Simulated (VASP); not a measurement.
A run of VASP 6.6.1 is set up as follows.

INCAR

```
SYSTEM = ZrSnTe
  PREC = Accurate
  ENCUT = 500
  EDIFF = 1E-6
  ISMEAR = 0
  SIGMA = 0.1
  LREAL = .FALSE.
  LASPH = .TRUE.
  NELM = 200
  ALGO = Normal
  ISIF = 2
  LWAVE = .FALSE.
  LCHARG = .FALSE.
  LMAXMIX = 4
  LDAU = .TRUE.
  LDAUTYPE = 2
  LDAUL = 2 -1 -1
  LDAUU = 5 0 0
  LDAUJ = 0 0 0
  LDAUPRINT = 1
  GGA = PE
  NBANDS = 41
  GGA_COMPAT = .FALSE.
```

Contents of KPOINTS:

```
regular mesh
0
G
  10 10 4
  0 0 0
```

The input POSCAR:

```
ZrSnTe
1.0
    4.0516001006      0.0000000000      0.0000000000
    0.0000000000      4.0516001006      0.0000000000
    0.0000000000      0.0000000000      8.7044013430
Zr Sn Te
2 2 2
Direct
    0.5000000000      0.0000000000      0.2641036096
    0.0000000000      0.5000000000      0.7358963904
    0.0000000000      0.0000000000      0.0000000000
    0.5000000000      0.5000000000      0.0000000000
    0.5000000000      0.0000000000      0.6194219036
    0.0000000000      0.5000000000      0.3805780964
```

Potentials or basis: VASP PAW PBE potentials, release 64 (Zr_sv, Sn_d, Te).

Command:

```console
$ cat potpaw_PBE.64/Zr_sv/POTCAR potpaw_PBE.64/Sn_d/POTCAR potpaw_PBE.64/Te/POTCAR > POTCAR
$ mpirun -np 1 vasp_std > vasp.out
```

(1) Predict the largest force.

(2) Estimate the band gap on the k mesh.

Answers

(1) 0.146 eV/Å.

(2) zero (bands 32 and 33 overlap by 0.18 eV).

Caveat: spin-orbit coupling is left out, which moves the levels of the heavy elements; U without spin polarisation on a metal has little footing; the U is typed as a test and isn't derived for this compound.

Cost: the PBE+U single point behind this (6 atoms in its input) took 9.7 min of wall time on one MPI rank of Intel Xeon 8259CL. The host was shared with other jobs.
